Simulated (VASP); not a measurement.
# LuAgO2 (R-3m) in VASP: notebook

The runs below take LuAgO2 through single point, with r2SCAN.

Program: VASP 6.6.1. These are calculated values, not measurements. Logs are shortened: lines on timing, memory, paths and dates and some standing lists are left out, and cuts for length are marked.

### 1 The cell of the first run

The structure is trigonal, space group R-3m (No. 166). The conventional cell has a = 3.325 Å, b = 3.325 Å, c = 18.548 Å, α = 90.00°, β = 90.00°, γ = 120.00°. Lu (site symmetry -3m) has 6 O at 2.19 Å within 2.9 Å. Within 2.7 Å of Ag (site symmetry -3m) lie 2 O at 2.04 Å. O (site symmetry 3m) has 1 Ag at 2.04 Å and 3 Lu at 2.19 Å within 2.7 Å.

### 2 Single point, r2SCAN

File POSCAR:

```
LuAgO2
1.0
    1.6623188936      0.9597402607      6.1827061770
   -1.6623188936      0.9597402607      6.1827061770
    0.0000000000     -1.9194805214      6.1827061770
Lu Ag O
1 1 2
Direct
    0.5000000000      0.5000000000      0.5000000000
    0.0000000000      0.0000000000      0.0000000000
    0.8901918006      0.8901918006      0.8901918006
    0.1098081994      0.1098081994      0.1098081994
```

File INCAR.step1:

```
SYSTEM = LuAgO2
PREC = Accurate
ENCUT = 520
ISMEAR = 0
SIGMA = 0.01
LREAL = .FALSE.
LASPH = .TRUE.
NELM = 80
NBANDS = 32
GGA = PE
ALGO = Normal
EDIFF = 1E-4
LWAVE = .TRUE.
LCHARG = .FALSE.
```

File INCAR.step2:

```
SYSTEM = LuAgO2
PREC = Accurate
ENCUT = 520
EDIFF = 1E-6
ISMEAR = 0
SIGMA = 0.01
LREAL = .FALSE.
LASPH = .TRUE.
NELM = 80
ALGO = Normal
ISIF = 2
LWAVE = .FALSE.
LCHARG = .FALSE.
METAGGA = R2SCAN
LMIXTAU = .TRUE.
NBANDS = 32
ISTART = 1
```

File KPOINTS:

```
Automatic mesh
0
G
  8 8 8
  0 0 0
```

Potentials or basis: VASP PAW PBE potentials, release 64 (Lu, Ag, O).

Command:

```
$ cat potpaw_PBE.64/Lu/POTCAR potpaw_PBE.64/Ag/POTCAR potpaw_PBE.64/O/POTCAR > POTCAR
$ cp INCAR.step1 INCAR
$ mpirun -np 1 vasp_std > vasp.out
$ cp INCAR.step2 INCAR
$ mpirun -np 1 vasp_std > vasp.out
```

OUTCAR:

```text
SYSTEM = LuAgO2
   PREC = Accurate
   ENCUT = 520
   EDIFF = 1E-6
   ISMEAR = 0
   LREAL = .FALSE.
   LASPH = .TRUE.
   NELM = 80
   ISIF = 2
   METAGGA = R2SCAN
   ISTART = 1

 ion  position               nearest neighbor table
   1  0.500  0.500  0.500-   4 2.19   4 2.19   3 2.19   3 2.19   4 2.19   3 2.19   2 3.64   2 3.64
                             2 3.64   2 3.64   2 3.64   2 3.64
   2  0.000  0.000  0.000-   3 2.04   4 2.04   1 3.64   1 3.64   1 3.64   1 3.64   1 3.64   1 3.64

   3  0.890  0.890  0.890-   2 2.04   1 2.19   1 2.19   1 2.19
   4  0.110  0.110  0.110-   2 2.04   1 2.19   1 2.19   1 2.19

  LATTYP: Found a trigonal (rhomboedric) cell.
 ALAT       =     6.4738134931
 COS(alpha) =     0.8681323366

  Lattice vectors:

 A1 = (   1.6623188936,   0.9597402607,   6.1827061770)
 A2 = (  -1.6623188936,   0.9597402607,   6.1827061770)
 A3 = (   0.0000000000,  -1.9194805214,   6.1827061770)

Analysis of symmetry for initial positions (statically):
=====================================================================
 Subroutine PRICEL returns:
 Original cell was already a primitive cell.

 Routine SETGRP: Setting up the symmetry group for a
 trigonal (rhombohedral) supercell.

 Subroutine GETGRP returns: Found 12 space group operations
 (whereof 12 operations were pure point group operations)
 out of a pool of 12 trial point group operations.

The static configuration has the point symmetry D_3d.

Analysis of symmetry for dynamics (positions and initial velocities):
=====================================================================
 Subroutine PRICEL returns:
 Original cell was already a primitive cell.

 Routine SETGRP: Setting up the symmetry group for a
 trigonal (rhombohedral) supercell.

 Subroutine GETGRP returns: Found 12 space group operations
 (whereof 12 operations were pure point group operations)
 out of a pool of 12 trial point group operations.

The dynamic configuration has the point symmetry D_3d.

 Subroutine INISYM returns: Found 12 space group operations
 (whereof 12 operations are pure point group operations),
 and found     1 'primitive' translations

----------------------------------------------------------------------------------------

                                     Primitive cell

  volume of cell :      59.1831

  direct lattice vectors                    reciprocal lattice vectors
     1.662318894  0.959740261  6.182706177     0.300784646  0.173658096  0.053913824
    -1.662318894  0.959740261  6.182706177    -0.300784646  0.173658096  0.053913824
     0.000000000 -1.919480521  6.182706177     0.000000000 -0.347316193  0.053913824

  length of vectors
     6.473813493  6.473813493  6.473813493     0.351475800  0.351475800  0.351475800

  position of ions in fractional coordinates (direct lattice)
     0.500000000  0.500000000  0.500000000
     0.000000000  0.000000000  0.000000000
     0.890191801  0.890191801  0.890191801
     0.109808199  0.109808199  0.109808199

  ion indices of the primitive-cell ions
   primitive index   ion index
                 1           1
                 2           2
                 3           3
                 4           4

----------------------------------------------------------------------------------------

 KPOINTS: Automatic mesh

Automatic generation of k-mesh.
 Grid dimensions read from file:
 generate k-points for:    8    8    8

 Generating k-lattice:

  Cartesian coordinates                     Fractional coordinates (reciprocal lattice)
     0.037598081  0.021707262  0.006739228     0.125000000  0.000000000 -0.000000000
    -0.037598081  0.021707262  0.006739228     0.000000000  0.125000000 -0.000000000
     0.000000000 -0.043414524  0.006739228    -0.000000000 -0.000000000  0.125000000

  Length of vectors
     0.043934475  0.043934475  0.043934475

  Shift w.r.t. Gamma in fractional coordinates (k-lattice)
     0.000000000  0.000000000  0.000000000

 Subroutine IBZKPT returns following result:
 ===========================================

 Found     65 irreducible k-points:

 Following reciprocal coordinates:
            Coordinates               Weight
  0.000000  0.000000  0.000000      1.000000
  0.125000  0.000000  0.000000      6.000000
  0.250000  0.000000  0.000000      6.000000
  0.375000  0.000000 -0.000000      6.000000
  0.500000  0.000000  0.000000      3.000000
  0.125000  0.125000  0.000000      6.000000
[... 16 lines left out ...]
  0.250000  0.125000  0.125000      6.000000
  0.375000  0.125000  0.125000      6.000000
 [... further k-points ...]
   k-points           NKPTS =     65   k-points in BZ     NKDIM =     65   number of bands    NBANDS=     32
   number of dos      NEDOS =    301   number of ions     NIONS =      4
   total plane-waves  NPLWV = 110592
   dimension x,y,z NGX =    48 NGY =   48 NGZ =   48
   dimension x,y,z NGXF=    96 NGYF=   96 NGZF=   96
   ions per type =               1   1   2
   NGX,Y,Z   is equivalent  to a cutoff of  12.33, 12.33, 12.33 a.u.
   NGXF,Y,Z  is equivalent  to a cutoff of  24.65, 24.65, 24.65 a.u.
 SYSTEM =  LuAgO2
   PREC   = accura    normal or accurate (medium, high low for compatibility)
   ISTART =      1    job   : 0-new  1-cont  2-samecut
   ICHARG =      0    charge: 1-file 2-atom 10-const
   ISPIN  =      1    spin polarized calculation?
   LNONCOLLINEAR =      F non collinear calculations
   LSORBIT =      F    spin-orbit coupling
   LASPH  =      T    aspherical Exc in radial PAW
   ENCUT  =  520.0 eV  38.22 Ry    6.18 a.u.  12.04 12.04 12.04*2*pi/ulx,y,z
   NELM   =     80;   NELMIN=  2; NELMDL=  0     # of ELM steps
   EDIFF  = 0.1E-05   stopping-criterion for ELM
   LREAL  =      F    real-space projection
   EDIFFG = 0.1E-04   stopping-criterion for IOM
   NSW    =      0    number of steps for IOM
   IBRION =     -1    ionic relax: 0-MD 1-quasi-New 2-CG
   NFREE  =      0    steps in history (QN), initial steepest desc. (CG)
   ISIF   =      2    stress and relaxation
   ISYM   =      2    0-nonsym 1-usesym 2-fastsym
   POTIM  = 0.5000    time-step for ionic-motion
   TEBEG  =    0.0;   TEEND  =   0.0 temperature during run
   PSTRESS=    0.0 pullay stress
   NELECT =      48.0000    total number of electrons
   NUPDOWN=      -1.0000    fix difference up-down
   EMIN   =  10.00;   EMAX   =-10.00  energy-range for DOS
   EFERMI =   0.00;   METHOD = LEGACY
   ISMEAR =     0;   SIGMA  =   0.01  broadening in eV -4-tet -1-fermi 0-gaus
   EFERMI_NEDOS =   21; number of points for ismear=-14 and -15
   IALGO  =     38    algorithm
   IMIX   =      4    mixing-type and parameters
     AMIX     =   0.40;   BMIX     =  1.00
     AMIX_MAG =   1.60;   BMIX_MAG =  1.00
  volume/ion in A,a.u.               =      14.80        99.85
  Fermi-wavevector in a.u.,A,eV,Ry     =   1.526708  2.885060 31.712961  2.330837
  Thomas-Fermi vector in A             =   2.634704
   LORBIT       =      0    0 simple, 1 ext, 2 COOP (PROOUT), +10 PAW based schemes
   METAGGA = R2SCAN    functional components
   LHFCALC =     F    Hartree Fock is set to
   AEXX    =    0.0000 exact exchange contribution
   IVDW    =     0    specifies the selected vdW correction
   LEPSILON=     F    determine dielectric tensor
   LRPA    =     F    only Hartree local field effects (RPA)
 non-spin polarized calculation
 Gauss-broadening in eV      SIGMA  =   0.01
  energy-cutoff  :      520.00
  volume of cell :       59.18
 maximum number of plane-waves:      1613
   NGX = 23   NGY = 23   NGZ = 23

 number of electron      48.0000001 magnetization

 Free energy of the ion-electron system (eV)
  ---------------------------------------------------
  ext. energy  EPLUGINS =         0.00000000
  ---------------------------------------------------
  free energy    TOTEN  =       -81.20045097 eV

  energy without entropy =      -81.20045097  energy(sigma->0) =      -81.20045097

 E-fermi :   2.8012     XC(G=0): -11.8472

 val. band max:        2.6976451344   @ k =   0.5000   0.0000   0.0000
 cond. band min:       5.2556240637   @ k =   0.0000   0.0000   0.0000
 fundamental gap:      2.5579789293
 Fermi energy:         2.8012439338

 k-point     1 :       0.0000    0.0000    0.0000
  band No.  band energies     occupation
      1     -52.5190      2.00000
      2     -23.0536      2.00000
      3     -22.3890      2.00000
      4     -22.3890      2.00000
      5     -16.2872      2.00000
      6     -14.7852      2.00000
[... 24 lines left out ...]
     31      13.9659      0.00000
     32      13.9659      0.00000

 k-point     2 :       0.1250    0.0000    0.0000
  band No.  band energies     occupation
      1     -52.5127      2.00000
      2     -23.0076      2.00000
      3     -22.5740      2.00000
      4     -22.4145      2.00000
      5     -16.0593      2.00000
      6     -14.9029      2.00000
[... 24 lines left out ...]
     31      14.0154      0.00000
     32      14.1388      0.00000

 k-point     3 :       0.2500    0.0000    0.0000
  band No.  band energies     occupation
      1     -52.4974      2.00000
      2     -23.0051      2.00000
      3     -22.8616      2.00000
      4     -22.4756      2.00000
      5     -15.6127      2.00000
      6     -15.1263      2.00000
[... 24 lines left out ...]
     31      14.1925      0.00000
     32      14.3901      0.00000

 k-point     4 :       0.3750    0.0000   -0.0000
  band No.  band energies     occupation
      1     -52.4820      2.00000
      2     -23.3462      2.00000
      3     -22.7504      2.00000
      4     -22.5358      2.00000
      5     -15.6261      2.00000
      6     -14.9330      2.00000
[... 24 lines left out ...]
     31      14.3970      0.00000
     32      14.7826      0.00000

 k-point     5 :       0.5000    0.0000    0.0000
  band No.  band energies     occupation
      1     -52.4756      2.00000
      2     -23.4822      2.00000
      3     -22.6966      2.00000
      4     -22.5605      2.00000
      5     -15.7295      2.00000
      6     -14.7647      2.00000
[... 584 lines left out ...]
     31      14.1536      0.00000
     32      14.6748      0.00000

 k-point    22 :       0.1250    0.1250    0.1250
  band No.  band energies     occupation
      1     -52.5190      2.00000
      2     -23.0544      2.00000
      3     -22.3890      2.00000
      4     -22.3890      2.00000
      5     -16.2668      2.00000
      6     -14.8117      2.00000
[... 24 lines left out ...]
     31      13.9318      0.00000
     32      13.9318      0.00000

 k-point    23 :       0.2500    0.1250    0.1250
  band No.  band energies     occupation
      1     -52.5127      2.00000
      2     -23.0089      2.00000
      3     -22.5738      2.00000
      4     -22.4145      2.00000
      5     -16.0239      2.00000
      6     -14.9462      2.00000
[... 24 lines left out ...]
     31      13.9561      0.00000
     32      14.1270      0.00000

 k-point    24 :       0.3750    0.1250    0.1250
  band No.  band energies     occupation
      1     -52.4974      2.00000
      2     -23.0056      2.00000
      3     -22.8617      2.00000
      4     -22.4756      2.00000
      5     -15.5480      2.00000
      6     -15.1969      2.00000
[... 24 lines left out ...]
     31      14.1009      0.00000
     32      14.2867      0.00000

 [... further k-points ...]
[... 5 lines left out ...]
  --------------------------------------------------------------------------------------
  -------------------------------------------------------------------------------------
  Total        3.0747104      3.0747104      2.7732803      0.0000000      0.0000000      0.0000000
  in kB       83.2370887     83.2370887     75.0769190      0.0000000      0.0000000      0.0000000
  external PRESSURE =      80.5170321 kB  Pullay stress =       0.0000000 kB

 VOLUME and BASIS-vectors are now :
 -----------------------------------------------------------------------------
  energy-cutoff  :      520.00
  volume of cell :       59.18
      direct lattice vectors                 reciprocal lattice vectors
     1.662318894  0.959740261  6.182706177     0.300784646  0.173658096  0.053913824
    -1.662318894  0.959740261  6.182706177    -0.300784646  0.173658096  0.053913824
     0.000000000 -1.919480521  6.182706177     0.000000000 -0.347316193  0.053913824

 POSITION                                       TOTAL-FORCE (eV/Angst)
 -----------------------------------------------------------------------------------
      0.00000      0.00000      9.27406         0.000000     -0.000000     -0.000000
      0.00000      0.00000      0.00000        -0.000000     -0.000000      0.000000
      0.00000      0.00000     16.51138        -0.000000      0.000000      0.150385
      0.00000      0.00000      2.03674        -0.000000      0.000000     -0.150385
 -----------------------------------------------------------------------------------
    total drift:                               -0.000000      0.000000      0.000000

  FREE ENERGIE OF THE ION-ELECTRON SYSTEM (eV)
  ---------------------------------------------------
  free  energy   TOTEN  =       -81.2004509712 eV

  energy  without entropy=      -81.2004509712  energy(sigma->0) =      -81.20045097
```

It took 29 min on 1 thread of Intel Xeon 8259CL, shared host; peak memory 0.47 GiB.

Results:

| Quantity | Value |
| --- | --- |
| Free energy | -81.2005 eV |
| Pressure | 8.1 GPa |
| Largest force | 0.150 eV/Å |
| Band gap on the k mesh | 2.56 eV (least direct gap 3.36 eV) |

Forces on the atoms (eV/Å):
```
Lu   0.000  0.000  0.000
Ag   0.000  0.000  0.000
O    0.000  0.000  0.150
O    0.000  0.000 -0.150
```

Caveat: the cell stands under pressure; the PAW data sets were made with another functional, which shifts forces and pressure a little; spin-orbit coupling is left out, which moves the levels of the heavy elements. A k mesh can miss the band edges.

(Continued in part 2 of 2.)
